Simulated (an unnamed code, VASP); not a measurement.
# Rb3Sb: VASP beside the unnamed code, part 2 of 2

One calculation is typed for both programs; each brings its own data sets. How far apart do they land? The cell is taken from a series of runs on this material, whose earlier steps may have relaxed, scaled, displaced or heated it; both programs get it as it stands.

VASP 6.6.1 and the unnamed code.

So far: Starting point; VASP: zone-centre phonons, PBEsol.

## 3. The unnamed code: zone-centre phonons, PBEsol

Level of this step: the unnamed code beside VASP: Kohn-Sham DFT, plane waves, PBEsol (unnamed code).

The unnamed code runs on its default PAW (the set named soft_2) files.

The same cell, functional, mesh and smearing now go to the unnamed code, which takes its cutoff from its data sets.

File input.yaml:

```yaml
crystal:
  lattice:
    - [0.0, 4.3735325979, 4.3735325979]
    - [4.3735325979, 0.0, 4.3735325979]
    - [4.3735325979, 4.3735325979, 0.0]
  atoms:
    - { symbol: Rb, position: [0.0, 0.0, 0.0] }
    - { symbol: Rb, position: [0.75, 0.75, 0.75] }
    - { symbol: Rb, position: [0.25, 0.25, 0.25] }
    - { symbol: Sb, position: [0.5, 0.5, 0.5] }
total_charge: -0.4
kpoints:
  mp_grid: { grid: [8, 8, 8] }
hamiltonian:
  xc: pbesol
scf:
  occupations: { method: fermi_dirac, width: 0.026 }
  n_extra_bands: 10
output:
  eigenvalues: true
phonons:
  method: dfpt
```

Run with:

```console
dft run input.yaml --threads 4 --pin off --max-ram 8192MiB --backend cpu --events-out ev --progress --plain --runs-dir out
```

Numbers of over 12 decimals in the logs are rounded to 6 here.

What it wrote:

```text
scf.n_extra_bands = 10 over 22 filled bands (N_el = 42.4): the run solves 32 bands
zone centre: on kpoints.mp_grid the ground state, and the responses unless they are solved on pairs of k-points, stand on 59 of the mesh's 512 k-points, reduced under 8 symmetry operations, with k and −k counted as one. Each operation leaves every solved displacement unchanged or reverses it
Engine: dft, aarch64-unknown-linux-gnu
Pseudopotentials: kind: paw
Pseudopotential: Rb, paw, valence charge 9, recommended cutoff 420 eV (normal), Rb.paw
Pseudopotential: Sb, paw, valence charge 15, recommended cutoff 420 eV (normal), Sb.paw
Functional definition: PBEsol
  exchange = pbesol_x
  correlation = pbesol_c
Crystal: 4 atoms, lattice volume = 167.312 Å³
Basis set: ecut = 420 eV, 3287 PW (Γ), exchange–correlation on 90×90×90 points (8 copies of the dense FFT grid, shifted against one another)
Bands: 32, of which v1, the nominal top of the filled ones, is band 21 counted from 1 (20 counted from 0)
Symmetry: 48 space group operations
k-points: 59 of 512 (irreducible under 8 space group operations, time reversal used)
Non-local potential: Rb, projectors of the file, l = 0: 3, l = 1: 2, l = 2: 2
Non-local potential: Sb, projectors of the file, l = 0: 2, l = 1: 2, l = 2: 2, l = 3: 2
PAW form: soft (Blöchl's): semilocal exchange-correlation on the pseudo side does not see the compensation charge
PAW frozen core: Rb, regenerated for the run's functional, and the local potential with it (the file was generated under x = pbe(κ = 0.804, μ = 0.219515), c = pbe(β = 0.066725))
PAW frozen core: Sb, regenerated for the run's functional, and the local potential with it (the file was generated under x = pbe(κ = 0.804, μ = 0.219515), c = pbe(β = 0.066725))
PAW one-centre angular grid: Rb, 110 points (default); XC on 64 Gauss nodes
PAW one-centre angular grid: Sb, 590 points (default); XC on 64 Gauss nodes
Initial density: superposition of atomic densities (neutral atoms scaled as one to the charged cell's electrons: chi_scale 0, normalization atom), corrected by the library's trained network
Initial wavefunctions: pseudopotential atomic-orbital guess
Functional: x = pbesol(κ = 0.804, μ = 0.123457), c = pbesol(β = 0.046)
SCF iter   1: F=—  HF=-16057.972756 eV  |F-HF|=—  |Δ(HF+E_count)|=         —  Δρ=1.47e-2  dr2=6.63e-1  ethr=1.77e-3  ⟨swp⟩=8.4  Hψ=11132  notcnv=0  defer=14
preconditioner: auto → Kerker (q_TF=auto, 2.170 Å⁻¹)  [metal: Δε(μ)=0.028 eV  Ē_g=12.603 eV  σ=0.026 eV  W_gap=0.25  n_scr=26 (ndim 8)  ℏωp=14.8 eV  f_vac=0.000  D(μ)=2.29/eV (n_scr^D=14)]
SCF iter   2: F=—  HF=-16057.793102 eV  |F-HF|=—  |Δ(HF+E_count)|=   1.80e-1  Δρ=6.70e-3  dr2=1.84e-1  ethr=1.56e-3  ⟨swp⟩=3.0  Hψ=3752  notcnv=0  defer=126
SCF iter   3: F=—  HF=-16057.737101 eV  |F-HF|=—  |Δ(HF+E_count)|=   5.60e-2  Δρ=1.54e-3  dr2=1.06e-2  ethr=4.33e-4  ⟨swp⟩=3.4  Hψ=3325  notcnv=0  defer=164
SCF iter   4: F=—  HF=-16057.736386 eV  |F-HF|=—  |Δ(HF+E_count)|=   7.16e-4  Δρ=5.36e-4  dr2=1.15e-3  ethr=2.51e-5  ⟨swp⟩=2.8  Hψ=2835  notcnv=0  defer=164
SCF iter   5: F=—  HF=-16057.736381 eV  |F-HF|=—  |Δ(HF+E_count)|=   4.93e-6  Δρ=1.69e-4  dr2=1.61e-4  ethr=2.72e-6  ⟨swp⟩=2.1  Hψ=1944  notcnv=0  defer=164
SCF iter   6: F=—  HF=-16057.736324 eV  |F-HF|=—  |Δ(HF+E_count)|=   5.67e-5  Δρ=5.25e-5  dr2=1.00e-5  ethr=3.81e-7  ⟨swp⟩=2.1  Hψ=2078  notcnv=0  defer=164
SCF iter   7: F=—  HF=-16057.736330 eV  |F-HF|=—  |Δ(HF+E_count)|=   5.88e-6  Δρ=1.36e-5  dr2=5.79e-7  ethr=2.36e-8  ⟨swp⟩=2.0  Hψ=2519  notcnv=0  defer=164
SCF iter   8: F=—  HF=-16057.736403 eV  |F-HF|=—  |Δ(HF+E_count)|=   7.34e-5  Δρ=3.97e-6  dr2=5.93e-8  ethr=1.36e-9  ⟨swp⟩=2.2  Hψ=2198  notcnv=0  defer=164
SCF iter   9: F=—  HF=-16057.736403 eV  |F-HF|=—  |Δ(HF+E_count)|=   3.59e-9  Δρ=1.11e-6  dr2=2.40e-9  ethr=1.40e-10  ⟨swp⟩=2.0  Hψ=2330  notcnv=0  defer=164
SCF iter  10: F=—  HF=-16057.736403 eV  |F-HF|=—  |Δ(HF+E_count)|=  6.62e-10  Δρ=2.54e-7  dr2=1.07e-10  ethr=5.66e-12  ⟨swp⟩=2.3  Hψ=2519  notcnv=0  defer=164
SCF iter  11: F=-16057.736403 eV  HF=-16057.736403 eV  |F-HF|=3.64e-12  |Δ(HF+E_count)|=  1.09e-10  Δρ=5.68e-8  dr2=5.46e-12  ethr=1.00e-12  ⟨swp⟩=13.8  Hψ=11244  notcnv=0
SCF 1 converged in 11 iterations: F = -16057.736403 eV  dr2 = 5.46e-12
  greatest PAW one-centre occupation: 0.996 electrons in one spin orbital (limit 2), on the Sb atom at site 3 (counted from 0), in its partial waves of l = 2
DFPT response loops at Γ: preconditioner auto → Kerker (q_TF=auto, 2.170 Å⁻¹) (partly filled bands, converged f_vac=0.000); β = 1.00, the filter's whole step (`scf.mixing.beta` (0.50) is not read by the response loops under this deck's `scf.mixing.preconditioner`; to damp them name `kerker` or `kerker_dos`, under which they read `scf.mixing.beta`, and type it under 1.00, their step now; both keys bind the ground state too); Broyden in place of MSR1
SCF converged after 11 iterations
Free energy (F): -16057.736403 eV
Harris-Foulkes:  -16057.736403 eV  (|F-HF|=3.64e-12)
Internal energy: -16057.731423 eV  (E = F + TS)
E sigma→0 (E₀):  -16057.733913 eV
Entropy (-TS):   -0.004980 eV (-1.245 meV/atom)
Fermi energy:    6.903938 eV
--- Per-component energies (eV) ---
  E_band       = -443.357398
  E_kinetic    = 789.176722
  E_local      = -3551.918928  (includes V_loc(G=0)·N_el)
  E_nonlocal   = 890.784061
  E_hartree    = 1274.138609
  E_xc         = -527.952012
  E_vxc        = -509.096031  (∫ρ·V_xc dr)
  E_paw        = -12208.691608  (= ΣΔE_a)
  E_vpaw       = -610.580440  (= ΣTr[D̂ρ^β])
  E_aug_tail   = -0.000005  (compensation charges beyond the density's cutoff)
  E_ewald      = -2723.971131
  E_core_change = 0.702869  (= ΣΔE_core)
  E_smearing   = -0.004980  (= −TS)
  E_closure    = -0.000000  (closes the sum)
  E_deformation_potential = -4.521687  (in the stress; not in F)
  Σ components = -16057.736403   (vs F -16057.736403, Δ=0.00e0)
--- Band table (eV; the first three rows and the last of 59) ---
  k-point 0: bands = [... 17 lower, -2.1034, 4.9616, 4.9616, 4.9616, 5.6570, 7.3142, 7.3142, 8.8288, ... 7 higher]
  k-point 1: bands = [... 17 lower, -2.0696, 4.6007, 4.9468, 4.9468, 6.2148, 7.4575, 7.4575, 8.6098, ... 7 higher]
  k-point 2: bands = [... 17 lower, -1.9929, 4.2499, 4.9194, 4.9194, 7.0203, 7.8327, 7.8327, 8.3498, ... 7 higher]
  k-point 58: bands = [... 17 lower, -1.8643, 4.5258, 4.5258, 4.9636, 6.8700, 8.0227, 8.0227, 8.9430, ... 7 higher]
--- Phonons (Γ-DFPT): 3 representative perturbations + reference, on 59 of 512 k-points (Σ response iterations 9) ---
  k mesh reduced under 8 symmetry operations, with k and −k counted as one. Each operation leaves every solved displacement unchanged or reverses it
  ASR residual: 9.670e-5 → 0.000e0 eV/Å²; symmetrization residual: 3.342e-5 eV/Å²
  ASR residual per site (eV/Å²): 9.67e-5 1.43e-5 1.43e-5 4.57e-5
  Γ frequencies (cm⁻¹): 0.00 0.00 0.00 43.50 43.50 43.50 74.75 74.75 74.75 82.52 82.52 82.52
  non-analytic LO–TO correction: not included (Born effective charges unavailable; polar crystals: no LO–TO splitting at Γ)
```

Run time: 25 s. Hardware: 4 threads of Arm Neoverse V2, shared host; peak memory 1.3 GiB.

## 4. Differences

Known differences besides the potentials themselves: the cutoff is 420 eV in the unnamed code and 500 eV in VASP; the unnamed code makes its cores anew for this functional, VASP keeps those of its PBE data sets. Total energies have different zeros and are not compared.

Both answers:

| quantity | unnamed code | VASP | difference |
| --- | --- | --- | --- |
| optical mode 1 to 3 (cm⁻¹) | 43.5 | 43.8 | -0.3 |
| optical mode 4 to 6 (cm⁻¹) | 74.8 | 74.9 | -0.18 % |
| optical mode 7 to 9 (cm⁻¹) | 82.5 | 82.8 | -0.36 % |

Modes are paired by rising frequency, not by their patterns, so a pair may set unlike modes beside each other; they are those without the splitting of longitudinal modes. The cell carries a charge of -0.4 e against a uniform background, so its pressure also hangs on how the neutralising background is counted, and in a defect's cell a gap may be the spacing between its levels.

## 5. What came out

```json
{
  "r.m.s. difference of the optical zone-centre modes, each program's sorted by frequency (zone-centre phonons, PBEsol)": "0.26 cm⁻¹"
}
```

What this shows: The r.m.s. difference of the optical zone-centre modes, each program's sorted by frequency is 0.26 cm⁻¹ (zone-centre phonons, PBEsol). The data sets hold unlike numbers of valence electrons (42.4 in the unnamed code and 32.4 in VASP), so part of the differences may come from the potentials. Such differences can come from data sets, numerical settings and the points named under the comparisons, not from the functional's error against experiment.

[Lines on the potential files, build, host, timing and source positions are cut from VASP's logs without a mark.]

[Logs are printed without paths, hosts, clocks, repeated set-up lines and the standing remarks that a program may print on its own settings, such as how far it seeks lower states.]

[Hosts, paths, dates, database ids (printed as entryN), source tags and the programs' standing remarks are cut or masked in the printed files.]

[VASP runs that did not converge can be left out without a line of their own.]
